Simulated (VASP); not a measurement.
# KSr3 (Fm-3m) in VASP: single point with PBEsol+D4

Aim: the single point of KSr3 with PBEsol+D4.

All numbers are computed with VASP 6.6.1; they aren't measurements. Logs are shortened: lines on timing, memory, paths and dates and some standing lists are left out, and cuts for length are marked.

## Step 1: The cell of the first run

The structure is cubic, space group Fm-3m (No. 225). Conventional cell: a = 9.791 Å, b = 9.791 Å, c = 9.791 Å, α = 90.00°, β = 90.00°, γ = 90.00°. Within 5.6 Å of K (site symmetry m-3m) lie 14 Sr at 4.24 to 4.90 Å. Sr (site symmetry -43m) has 4 K at 4.24 Å and 10 Sr at 4.24 to 4.90 Å within 5.6 Å. Sr (site symmetry m-3m) has 8 Sr at 4.24 Å and 6 K at 4.90 Å within 5.6 Å.

## Step 2: Single point, PBEsol+D4

INCAR

```
PREC = Accurate ; ENCUT = 500
EDIFF = 1E-6 ; ISMEAR = 1
SIGMA = 0.1 ; LREAL = False
LASPH = True ; NELM = 120
ALGO = Normal ; ISIF = 2
LWAVE = False ; LCHARG = False
GGA = PS ; IVDW = 13
NBANDS = 28 ; GGA_COMPAT = False
```

KPOINTS

```
Automatic mesh
0
Gamma
  2 2 2
```

POSCAR

```
KSr3
1.0
    0.0000000000      4.8953310000      4.8953310000
    4.8953310000      0.0000000000      4.8953310000
    4.8953310000      4.8953310000      0.0000000000
K Sr
1 3
Direct
    0.0000000000      0.0000000000      0.0000000000
    0.2500000000      0.2500000000      0.2500000000
    0.7500000000      0.7500000000      0.7500000000
    0.5000000000      0.5000000000      0.5000000000
```

Potentials or basis: VASP PAW PBE potentials, release 64 (K_sv, Sr_sv).

The run is started by

```bash
$ cat potpaw_PBE.64/K_sv/POTCAR potpaw_PBE.64/Sr_sv/POTCAR > POTCAR
$ mpirun -np 1 vasp_std > vasp.out
```

OUTCAR:

```text
PREC = Accurate
   ENCUT = 500
   EDIFF = 1E-6
   ISMEAR = 1
   LREAL = False
   LASPH = True
   NELM = 120
   ISIF = 2
   GGA = PS
   IVDW = 13

 ion  position               nearest neighbor table
   1  0.000  0.000  0.000-   2 4.24   3 4.24   3 4.24   3 4.24   3 4.24   2 4.24   2 4.24   2 4.24

   2  0.250  0.250  0.250-   1 4.24   4 4.24   1 4.24   1 4.24   1 4.24   4 4.24   4 4.24   4 4.24
                             3 4.90   3 4.90   3 4.90   3 4.90   3 4.90   3 4.90
   3  0.750  0.750  0.750-   1 4.24   4 4.24   4 4.24   4 4.24   4 4.24   1 4.24   1 4.24   1 4.24
                             2 4.90   2 4.90   2 4.90   2 4.90   2 4.90   2 4.90
   4  0.500  0.500  0.500-   2 4.24   3 4.24   2 4.24   2 4.24   2 4.24   3 4.24   3 4.24   3 4.24

  LATTYP: Found a face centered cubic cell.
 ALAT       =     9.7906620000

  Lattice vectors:

 A1 = (   0.0000000000,   4.8953310000,   4.8953310000)
 A2 = (   4.8953310000,   0.0000000000,   4.8953310000)
 A3 = (   4.8953310000,   4.8953310000,   0.0000000000)

Analysis of symmetry for initial positions (statically):
=====================================================================
 Subroutine PRICEL returns:
 Original cell was already a primitive cell.

 Routine SETGRP: Setting up the symmetry group for a
 face centered cubic supercell.

 Subroutine GETGRP returns: Found 48 space group operations
 (whereof 48 operations were pure point group operations)
 out of a pool of 48 trial point group operations.

The static configuration has the point symmetry O_h .

Analysis of symmetry for dynamics (positions and initial velocities):
=====================================================================
 Subroutine PRICEL returns:
 Original cell was already a primitive cell.

 Routine SETGRP: Setting up the symmetry group for a
 face centered cubic supercell.

 Subroutine GETGRP returns: Found 48 space group operations
 (whereof 48 operations were pure point group operations)
 out of a pool of 48 trial point group operations.

The dynamic configuration has the point symmetry O_h .

 Subroutine INISYM returns: Found 48 space group operations
 (whereof 48 operations are pure point group operations),
 and found     1 'primitive' translations

----------------------------------------------------------------------------------------

                                     Primitive cell

  volume of cell :     234.6260

  direct lattice vectors                    reciprocal lattice vectors
     0.000000000  4.895331000  4.895331000    -0.102138139  0.102138139  0.102138139
     4.895331000  0.000000000  4.895331000     0.102138139 -0.102138139  0.102138139
     4.895331000  4.895331000  0.000000000     0.102138139  0.102138139 -0.102138139

  length of vectors
     6.923043493  6.923043493  6.923043493     0.176908447  0.176908447  0.176908447

  position of ions in fractional coordinates (direct lattice)
     0.000000000  0.000000000  0.000000000
     0.250000000  0.250000000  0.250000000
     0.750000000  0.750000000  0.750000000
     0.500000000  0.500000000  0.500000000

  ion indices of the primitive-cell ions
   primitive index   ion index
                 1           1
                 2           2
                 3           3
                 4           4

----------------------------------------------------------------------------------------

 KPOINTS: Automatic mesh

Automatic generation of k-mesh.
 Grid dimensions read from file:
 generate k-points for:    2    2    2

 Generating k-lattice:

  Cartesian coordinates                     Fractional coordinates (reciprocal lattice)
    -0.051069070  0.051069070  0.051069070     0.500000000  0.000000000  0.000000000
     0.051069070 -0.051069070  0.051069070     0.000000000  0.500000000  0.000000000
     0.051069070  0.051069070 -0.051069070     0.000000000  0.000000000  0.500000000

  Length of vectors
     0.088454223  0.088454223  0.088454223

  Shift w.r.t. Gamma in fractional coordinates (k-lattice)
     0.000000000  0.000000000  0.000000000

 Subroutine IBZKPT returns following result:
 ===========================================

 Found      3 irreducible k-points:

 Following reciprocal coordinates:
            Coordinates               Weight
  0.000000  0.000000  0.000000      1.000000
  0.500000  0.000000  0.000000      4.000000
  0.500000  0.500000  0.000000      3.000000
   k-points           NKPTS =      3   k-points in BZ     NKDIM =      3   number of bands    NBANDS=     28
   number of dos      NEDOS =    301   number of ions     NIONS =      4
   total plane-waves  NPLWV = 125000
   dimension x,y,z NGX =    50 NGY =   50 NGZ =   50
   dimension x,y,z NGXF=   100 NGYF=  100 NGZF=  100
   ions per type =               1   3
   NGX,Y,Z   is equivalent  to a cutoff of  12.01, 12.01, 12.01 a.u.
   NGXF,Y,Z  is equivalent  to a cutoff of  24.01, 24.01, 24.01 a.u.
 SYSTEM =  unknown system
   PREC   = accura    normal or accurate (medium, high low for compatibility)
   ISTART =      0    job   : 0-new  1-cont  2-samecut
   ICHARG =      2    charge: 1-file 2-atom 10-const
   ISPIN  =      1    spin polarized calculation?
   LNONCOLLINEAR =      F non collinear calculations
   LSORBIT =      F    spin-orbit coupling
   LASPH  =      T    aspherical Exc in radial PAW
   ENCUT  =  500.0 eV  36.75 Ry    6.06 a.u.  12.62 12.62 12.62*2*pi/ulx,y,z
   NELM   =    120;   NELMIN=  2; NELMDL= -5     # of ELM steps
   EDIFF  = 0.1E-05   stopping-criterion for ELM
   LREAL  =      F    real-space projection
   EDIFFG = 0.1E-04   stopping-criterion for IOM
   NSW    =      0    number of steps for IOM
   IBRION =     -1    ionic relax: 0-MD 1-quasi-New 2-CG
   NFREE  =      0    steps in history (QN), initial steepest desc. (CG)
   ISIF   =      2    stress and relaxation
   ISYM   =      2    0-nonsym 1-usesym 2-fastsym
   POTIM  = 0.5000    time-step for ionic-motion
   TEBEG  =    0.0;   TEEND  =   0.0 temperature during run
   PSTRESS=    0.0 pullay stress
   NELECT =      39.0000    total number of electrons
   NUPDOWN=      -1.0000    fix difference up-down
   EMIN   =  10.00;   EMAX   =-10.00  energy-range for DOS
   EFERMI =   0.00;   METHOD = LEGACY
   ISMEAR =     1;   SIGMA  =   0.10  broadening in eV -4-tet -1-fermi 0-gaus
   EFERMI_NEDOS =   21; number of points for ismear=-14 and -15
   IALGO  =     38    algorithm
   IMIX   =      4    mixing-type and parameters
     AMIX     =   0.40;   BMIX     =  1.00
     AMIX_MAG =   1.60;   BMIX_MAG =  1.00
  volume/ion in A,a.u.               =      58.66       395.83
  Fermi-wavevector in a.u.,A,eV,Ry     =   0.900128  1.700995 11.023856  0.810231
  Thomas-Fermi vector in A             =   2.023047
   LORBIT       =      0    0 simple, 1 ext, 2 COOP (PROOUT), +10 PAW based schemes
   GGA     = PS    functional components
   LHFCALC =     F    Hartree Fock is set to
   AEXX    =    0.0000 exact exchange contribution
   IVDW    =    13    specifies the selected vdW correction
   LEPSILON=     F    determine dielectric tensor
   LRPA    =     F    only Hartree local field effects (RPA)
 non-spin polarized calculation
 Methfessel and Paxton  Order N= 1 SIGMA  =   0.10
  energy-cutoff  :      500.00
  volume of cell :      234.63
 maximum number of plane-waves:      5962
   NGX = 25   NGY = 25   NGZ = 25

 number of electron      39.0000001 magnetization

 Free energy of the ion-electron system (eV)
  ---------------------------------------------------
  ext. energy  EPLUGINS =         0.00000000
  ---------------------------------------------------
  free energy    TOTEN  =        -5.71974211 eV

  energy without entropy =       -5.69150877  energy(sigma->0) =       -5.71033099

 E-fermi :   1.3150     XC(G=0):  -7.0099

 val. band max:        1.2197400443   @ k =   0.0000   0.0000   0.0000
 cond. band min:       1.3225285054   @ k =   0.5000   0.0000   0.0000
 fundamental gap:      0.1027884611
 Fermi energy:         1.3149769332

 k-point     1 :       0.0000    0.0000    0.0000
  band No.  band energies     occupation
      1     -35.8318      2.00000
      2     -35.8297      2.00000
      3     -35.6516      2.00000
      4     -30.1368      2.00000
      5     -17.8231      2.00000
      6     -17.8231      2.00000
[... 20 lines left out ...]
     27       3.7489      0.00000
     28       3.7489      0.00000

 k-point     2 :       0.5000    0.0000    0.0000
  band No.  band energies     occupation
      1     -35.8307      2.00000
      2     -35.8306      2.00000
      3     -35.6518      2.00000
      4     -30.1368      2.00000
      5     -17.8266      2.00000
      6     -17.8266      2.00000
[... 20 lines left out ...]
     27       2.7945     -0.00000
     28       2.7945     -0.00000

 k-point     3 :       0.5000    0.5000    0.0000
  band No.  band energies     occupation
      1     -35.8309      2.00000
      2     -35.8303      2.00000
      3     -35.6518      2.00000
      4     -30.1368      2.00000
      5     -17.8420      2.00000
      6     -17.8420      2.00000
[... 20 lines left out ...]
     27       3.1159     -0.00000
     28       3.1159     -0.00000

------------------------ aborting loop because EDIFF is reached ----------------------------------------

  DFT-D4 for vdW energy calculation

  Edisp (eV):   -0.22781

  FORCE on cell =-STRESS in cart. coord.  units (eV):
  Direction    XX          YY          ZZ          XY          YZ          ZX
  --------------------------------------------------------------------------------------
  -------------------------------------------------------------------------------------
  Total      -1.85040    -1.85040    -1.85040     0.00000     0.00000    -0.00000
  in kB     -12.63571   -12.63571   -12.63571     0.00000     0.00000    -0.00000
  external pressure =      -12.64 kB  Pullay stress =        0.00 kB

 VOLUME and BASIS-vectors are now :
 -----------------------------------------------------------------------------
  energy-cutoff  :      500.00
  volume of cell :      234.63
      direct lattice vectors                 reciprocal lattice vectors
     0.000000000  4.895331000  4.895331000    -0.102138139  0.102138139  0.102138139
     4.895331000  0.000000000  4.895331000     0.102138139 -0.102138139  0.102138139
     4.895331000  4.895331000  0.000000000     0.102138139  0.102138139 -0.102138139

 POSITION                                       TOTAL-FORCE (eV/Angst)
 -----------------------------------------------------------------------------------
      0.00000      0.00000      0.00000        -0.000000     -0.000000     -0.000000
      2.44767      2.44767      2.44767        -0.000000      0.000000     -0.000000
      7.34300      7.34300      7.34300         0.000000      0.000000      0.000000
      4.89533      4.89533      4.89533        -0.000000     -0.000000     -0.000000
 -----------------------------------------------------------------------------------
    total drift:                               -0.000000     -0.000000     -0.000000

  FREE ENERGIE OF THE ION-ELECTRON SYSTEM (eV)
  ---------------------------------------------------
  free  energy   TOTEN  =        -5.9475475453 eV

  energy  without entropy=       -5.9193142022  energy(sigma->0) =       -5.93813643
```

Wall time 36 s (1 thread of AMD EPYC 7R43 (Zen 3), shared host); peak memory 0.29 GiB.

What came out:

| Property | Result |
| --- | --- |
| Free energy | -5.9475 eV |
| Pressure | -1.3 GPa |
| Band gap on the k mesh | zero (an odd number of electrons rules out a gap without spin polarisation) |
| Dispersion energy per atom | -0.057 eV |

Caveat: the k points lie up to 0.56 Å⁻¹ apart, too coarse for converged energies and pressures of a metal; the PAW data sets were made with another functional, which shifts forces and pressure a little.

The gap in the log of VASP goes by the Fermi energy; the results here count the filled bands.